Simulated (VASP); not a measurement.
# V3Ge (Pm-3n) in VASP: single point with r2SCAN

Aim: the single point of V3Ge with r2SCAN.

All numbers are computed with VASP 6.6.1; they aren't measurements. Logs are shortened: lines on timing, memory, paths and dates and some standing lists are left out, and cuts for length are marked.

### 1 The cell of the first run

It takes space group Pm-3n (No. 223, cubic). The conventional cell has a = 4.735 Å, b = 4.735 Å, c = 4.735 Å, α = 90.00°, β = 90.00°, γ = 90.00°. V (site symmetry -4m2) has 10 V at 2.37 to 2.90 Å and 4 Ge at 2.65 Å within 3.1 Å. Within 3.5 Å of Ge (site symmetry m-3) lie 12 V at 2.65 Å.

### 2 Single point, r2SCAN

The input, POSCAR:

```
V3Ge
1.0
    4.7349182525      0.0000000000      0.0000000000
    0.0000000000      4.7349182525      0.0000000000
    0.0000000000      0.0000000000      4.7349182525
V Ge
6 2
Direct
    0.5000000000      0.2500000000      0.0000000000
    0.5000000000      0.7500000000      0.0000000000
    0.2500000000      0.0000000000      0.5000000000
    0.7500000000      0.0000000000      0.5000000000
    0.0000000000      0.5000000000      0.2500000000
    0.0000000000      0.5000000000      0.7500000000
    0.5000000000      0.5000000000      0.5000000000
    0.0000000000      0.0000000000      0.0000000000
```

The input, INCAR.step1:

```
PREC = Accurate ; ENCUT = 550
ISMEAR = 0 ; SIGMA = 0.1
LREAL = F ; LASPH = T
NELM = 120 ; NBANDS = 63
GGA = PE ; ALGO = Normal
EDIFF = 1E-5 ; LWAVE = T
LCHARG = F ; GGA_COMPAT = F
```

The input, INCAR.step2:

```
PREC = Accurate ; ENCUT = 550
EDIFF = 1E-6 ; ISMEAR = 0
SIGMA = 0.1 ; LREAL = F
LASPH = T ; NELM = 120
ALGO = Normal ; ISIF = 2
LWAVE = F ; LCHARG = F
METAGGA = R2SCAN ; LMIXTAU = T
NBANDS = 63 ; ISTART = 1
GGA_COMPAT = F
```

The input, KPOINTS:

```
Automatic mesh
0
Gamma
  8 8 8
```

Potentials or basis: VASP PAW PBE potentials, release 64 (V_sv, Ge_d).

Started as:

```bash
$ cat potpaw_PBE.64/V_sv/POTCAR potpaw_PBE.64/Ge_d/POTCAR > POTCAR
$ cp INCAR.step1 INCAR
$ mpirun -np 1 vasp_std > vasp.out
$ cp INCAR.step2 INCAR
$ mpirun -np 1 vasp_std > vasp.out
```

OUTCAR:

```text
PREC = Accurate
   ENCUT = 550
   EDIFF = 1E-6
   ISMEAR = 0
   LREAL = F
   LASPH = T
   NELM = 120
   ISIF = 2
   METAGGA = R2SCAN
   ISTART = 1

 ion  position               nearest neighbor table
   1  0.500  0.250  0.000-   2 2.37   2 2.37   8 2.65   7 2.65   7 2.65   8 2.65   4 2.90   3 2.90
                             4 2.90   5 2.90   6 2.90   5 2.90   6 2.90   3 2.90
   2  0.500  0.750  0.000-   1 2.37   1 2.37   8 2.65   7 2.65   7 2.65   8 2.65   4 2.90   3 2.90
                             4 2.90   5 2.90   6 2.90   5 2.90   6 2.90   3 2.90
   3  0.250  0.000  0.500-   4 2.37   4 2.37   8 2.65   8 2.65   7 2.65   7 2.65   1 2.90   1 2.90
                             2 2.90   5 2.90   5 2.90   6 2.90   6 2.90   2 2.90
   4  0.750  0.000  0.500-   3 2.37   3 2.37   8 2.65   8 2.65   7 2.65   7 2.65   1 2.90   1 2.90
                             2 2.90   5 2.90   5 2.90   6 2.90   6 2.90   2 2.90
   5  0.000  0.500  0.250-   6 2.37   6 2.37   8 2.65   7 2.65   8 2.65   7 2.65   3 2.90   4 2.90
                             3 2.90   4 2.90   1 2.90   1 2.90   2 2.90   2 2.90
   6  0.000  0.500  0.750-   5 2.37   5 2.37   8 2.65   7 2.65   8 2.65   7 2.65   3 2.90   4 2.90
                             3 2.90   4 2.90   1 2.90   1 2.90   2 2.90   2 2.90
   7  0.500  0.500  0.500-   1 2.65   2 2.65   3 2.65   4 2.65   5 2.65   6 2.65   1 2.65   2 2.65
                             3 2.65   4 2.65   5 2.65   6 2.65
   8  0.000  0.000  0.000-   1 2.65   2 2.65   3 2.65   4 2.65   5 2.65   6 2.65   3 2.65   4 2.65
                             5 2.65   6 2.65   1 2.65   2 2.65

  LATTYP: Found a simple cubic cell.
 ALAT       =     4.7349182525

  Lattice vectors:

 A1 = (   4.7349182525,   0.0000000000,   0.0000000000)
 A2 = (   0.0000000000,   4.7349182525,   0.0000000000)
 A3 = (   0.0000000000,   0.0000000000,   4.7349182525)

Analysis of symmetry for initial positions (statically):
=====================================================================
 Subroutine PRICEL returns:
 Original cell was already a primitive cell.

 Routine SETGRP: Setting up the symmetry group for a
 simple cubic supercell.

 Subroutine GETGRP returns: Found 48 space group operations
 (whereof 24 operations were pure point group operations)
 out of a pool of 48 trial point group operations.

The static configuration has the point symmetry T_h .
 The point group associated with its full space group is O_h .

Analysis of symmetry for dynamics (positions and initial velocities):
=====================================================================
 Subroutine PRICEL returns:
 Original cell was already a primitive cell.

 Routine SETGRP: Setting up the symmetry group for a
 simple cubic supercell.

 Subroutine GETGRP returns: Found 48 space group operations
 (whereof 24 operations were pure point group operations)
 out of a pool of 48 trial point group operations.

The dynamic configuration has the point symmetry T_h .
 The point group associated with its full space group is O_h .

 Subroutine INISYM returns: Found 48 space group operations
 (whereof 24 operations are pure point group operations),
 and found     1 'primitive' translations

----------------------------------------------------------------------------------------

                                     Primitive cell

  volume of cell :     106.1543

  direct lattice vectors                    reciprocal lattice vectors
     4.734918252  0.000000000  0.000000000     0.211196888  0.000000000  0.000000000
     0.000000000  4.734918252  0.000000000     0.000000000  0.211196888  0.000000000
     0.000000000  0.000000000  4.734918252     0.000000000  0.000000000  0.211196888

  length of vectors
     4.734918252  4.734918252  4.734918252     0.211196888  0.211196888  0.211196888

  position of ions in fractional coordinates (direct lattice)
     0.500000000  0.250000000  0.000000000
     0.500000000  0.750000000  0.000000000
     0.250000000  0.000000000  0.500000000
     0.750000000  0.000000000  0.500000000
     0.000000000  0.500000000  0.250000000
     0.000000000  0.500000000  0.750000000
     0.500000000  0.500000000  0.500000000
     0.000000000  0.000000000  0.000000000

  ion indices of the primitive-cell ions
   primitive index   ion index
                 1           1
                 2           2
                 3           3
                 4           4
                 5           5
                 6           6
                 7           7
                 8           8

----------------------------------------------------------------------------------------

 KPOINTS: Automatic mesh

Automatic generation of k-mesh.
 Grid dimensions read from file:
 generate k-points for:    8    8    8

 Generating k-lattice:

  Cartesian coordinates                     Fractional coordinates (reciprocal lattice)
     0.026399611  0.000000000  0.000000000     0.125000000  0.000000000  0.000000000
     0.000000000  0.026399611  0.000000000     0.000000000  0.125000000  0.000000000
     0.000000000  0.000000000  0.026399611     0.000000000  0.000000000  0.125000000

  Length of vectors
     0.026399611  0.026399611  0.026399611

  Shift w.r.t. Gamma in fractional coordinates (k-lattice)
     0.000000000  0.000000000  0.000000000

 Subroutine IBZKPT returns following result:
 ===========================================

 Found     35 irreducible k-points:

 Following reciprocal coordinates:
            Coordinates               Weight
  0.000000  0.000000  0.000000      1.000000
  0.125000  0.000000  0.000000      6.000000
  0.250000  0.000000  0.000000      6.000000
  0.375000  0.000000  0.000000      6.000000
  0.500000  0.000000  0.000000      3.000000
  0.125000  0.125000  0.000000     12.000000
[... 16 lines left out ...]
  0.375000  0.375000  0.125000     24.000000
  0.500000  0.375000  0.125000     24.000000
 [... further k-points ...]
   k-points           NKPTS =     35   k-points in BZ     NKDIM =     35   number of bands    NBANDS=     63
   number of dos      NEDOS =    301   number of ions     NIONS =      8
   total plane-waves  NPLWV =  46656
   dimension x,y,z NGX =    36 NGY =   36 NGZ =   36
   dimension x,y,z NGXF=    72 NGYF=   72 NGZF=   72
   ions per type =               6   2
   NGX,Y,Z   is equivalent  to a cutoff of  12.64, 12.64, 12.64 a.u.
   NGXF,Y,Z  is equivalent  to a cutoff of  25.28, 25.28, 25.28 a.u.
 SYSTEM =  unknown system
   PREC   = accura    normal or accurate (medium, high low for compatibility)
   ISTART =      1    job   : 0-new  1-cont  2-samecut
   ICHARG =      0    charge: 1-file 2-atom 10-const
   ISPIN  =      1    spin polarized calculation?
   LNONCOLLINEAR =      F non collinear calculations
   LSORBIT =      F    spin-orbit coupling
   LASPH  =      T    aspherical Exc in radial PAW
   ENCUT  =  550.0 eV  40.42 Ry    6.36 a.u.   9.05  9.05  9.05*2*pi/ulx,y,z
   NELM   =    120;   NELMIN=  2; NELMDL=  0     # of ELM steps
   EDIFF  = 0.1E-05   stopping-criterion for ELM
   LREAL  =      F    real-space projection
   EDIFFG = 0.1E-04   stopping-criterion for IOM
   NSW    =      0    number of steps for IOM
   IBRION =     -1    ionic relax: 0-MD 1-quasi-New 2-CG
   NFREE  =      0    steps in history (QN), initial steepest desc. (CG)
   ISIF   =      2    stress and relaxation
   ISYM   =      2    0-nonsym 1-usesym 2-fastsym
   POTIM  = 0.5000    time-step for ionic-motion
   TEBEG  =    0.0;   TEEND  =   0.0 temperature during run
   PSTRESS=    0.0 pullay stress
   NELECT =     106.0000    total number of electrons
   NUPDOWN=      -1.0000    fix difference up-down
   EMIN   =  10.00;   EMAX   =-10.00  energy-range for DOS
   EFERMI =   0.00;   METHOD = LEGACY
   ISMEAR =     0;   SIGMA  =   0.10  broadening in eV -4-tet -1-fermi 0-gaus
   EFERMI_NEDOS =   21; number of points for ismear=-14 and -15
   IALGO  =     38    algorithm
   IMIX   =      4    mixing-type and parameters
     AMIX     =   0.40;   BMIX     =  1.00
     AMIX_MAG =   1.60;   BMIX_MAG =  1.00
  volume/ion in A,a.u.               =      13.27        89.55
  Fermi-wavevector in a.u.,A,eV,Ry     =   1.636305  3.092168 36.429525  2.677495
  Thomas-Fermi vector in A             =   2.727634
   LORBIT       =      0    0 simple, 1 ext, 2 COOP (PROOUT), +10 PAW based schemes
   METAGGA = R2SCAN    functional components
   LHFCALC =     F    Hartree Fock is set to
   AEXX    =    0.0000 exact exchange contribution
   IVDW    =     0    specifies the selected vdW correction
   LEPSILON=     F    determine dielectric tensor
   LRPA    =     F    only Hartree local field effects (RPA)
 non-spin polarized calculation
 Gauss-broadening in eV      SIGMA  =   0.10
  energy-cutoff  :      550.00
  volume of cell :      106.15
 maximum number of plane-waves:      3136
   NGX = 19   NGY = 19   NGZ = 19

 number of electron     106.0000136 magnetization

 Free energy of the ion-electron system (eV)
  ---------------------------------------------------
  ext. energy  EPLUGINS =         0.00000000
  ---------------------------------------------------
  free energy    TOTEN  =      -115.60168178 eV

  energy without entropy =     -115.53468580  energy(sigma->0) =     -115.56818379

 E-fermi :  10.0323     XC(G=0): -14.2554

 val. band max:       10.0301381913   @ k =   0.2500   0.1250   0.0000
 cond. band min:      10.0392310767   @ k =   0.5000   0.5000   0.2500
 fundamental gap:      0.0090928854
 Fermi energy:        10.0323068270

 k-point     1 :       0.0000    0.0000    0.0000
  band No.  band energies     occupation
      1     -56.4165      2.00000
      2     -56.3416      2.00000
      3     -56.3416      2.00000
      4     -56.1320      2.00000
      5     -56.1320      2.00000
      6     -56.1320      2.00000
[... 55 lines left out ...]
     62      13.0710      0.00000
     63      13.0968      0.00000

 k-point     2 :       0.1250    0.0000    0.0000
  band No.  band energies     occupation
      1     -56.4118      2.00000
      2     -56.3437      2.00000
      3     -56.3356      2.00000
      4     -56.1409      2.00000
      5     -56.1320      2.00000
      6     -56.1320      2.00000
[... 1507 lines left out ...]
     62      12.2285      0.00000
     63      12.2861      0.00000

 [... further k-points ...]

------------------------ aborting loop because EDIFF is reached ----------------------------------------

  FORCE on cell =-STRESS in cart. coord.  units (eV):
  Direction    XX          YY          ZZ          XY          YZ          ZX
  --------------------------------------------------------------------------------------
  -------------------------------------------------------------------------------------
  Total        0.4406028      0.4406028      0.4406028     -0.0000000     -0.0000000     -0.0000000
  in kB        6.6499812      6.6499812      6.6499812     -0.0000000     -0.0000000     -0.0000000
  external PRESSURE =       6.6499812 kB  Pullay stress =       0.0000000 kB

 VOLUME and BASIS-vectors are now :
 -----------------------------------------------------------------------------
  energy-cutoff  :      550.00
  volume of cell :      106.15
      direct lattice vectors                 reciprocal lattice vectors
     4.734918252  0.000000000  0.000000000     0.211196888  0.000000000  0.000000000
     0.000000000  4.734918252  0.000000000     0.000000000  0.211196888  0.000000000
     0.000000000  0.000000000  4.734918252     0.000000000  0.000000000  0.211196888

 POSITION                                       TOTAL-FORCE (eV/Angst)
 -----------------------------------------------------------------------------------
      2.36746      1.18373      0.00000         0.000000      0.000000     -0.000000
      2.36746      3.55119      0.00000        -0.000000      0.000000      0.000000
      1.18373      0.00000      2.36746        -0.000000      0.000000     -0.000000
      3.55119      0.00000      2.36746         0.000000     -0.000000      0.000000
      0.00000      2.36746      1.18373        -0.000000      0.000000      0.000000
      0.00000      2.36746      3.55119         0.000000     -0.000000     -0.000000
      2.36746      2.36746      2.36746         0.000000      0.000000     -0.000000
      0.00000      0.00000      0.00000         0.000000      0.000000     -0.000000
 -----------------------------------------------------------------------------------
    total drift:                                0.000000      0.000000     -0.000000

  FREE ENERGIE OF THE ION-ELECTRON SYSTEM (eV)
  ---------------------------------------------------
  free  energy   TOTEN  =      -115.6016817823 eV

  energy  without entropy=     -115.5346857977  energy(sigma->0) =     -115.56818379
```

Wall time 18 min (1 thread of Intel Xeon 8259CL, shared host); peak memory 0.34 GiB.

Results:

```
Free energy            : -115.6017 eV
Pressure               : 0.7 GPa
Band gap on the k mesh : zero (bands 53 and 54 overlap by 0.91 eV)
```

Levels at points of the mesh, in eV from the Fermi level:
```
           k point  band 50  band 51  band 52  band 53  band 54  band 55  band 56  band 57  band 58  band 59
(0.00, 0.00, 0.00)    -0.58    -0.58    -0.58    -0.05    -0.05     2.09     2.09     2.09     2.64     2.64
(0.50, 0.00, 0.00)    -0.74    -0.73    -0.73    -0.51    -0.51     1.29     1.29     1.97     1.97     2.21
(0.50, 0.50, 0.00)     0.03     0.03     0.40     0.40     0.50     0.50     0.65     0.73     0.95     1.10
(0.50, 0.50, 0.50)    -0.02    -0.02    -0.02    -0.02    -0.02     0.20     0.20     0.20     0.20     2.08
```

Caveat: the PAW data sets were made with another functional, which shifts forces and pressure a little.
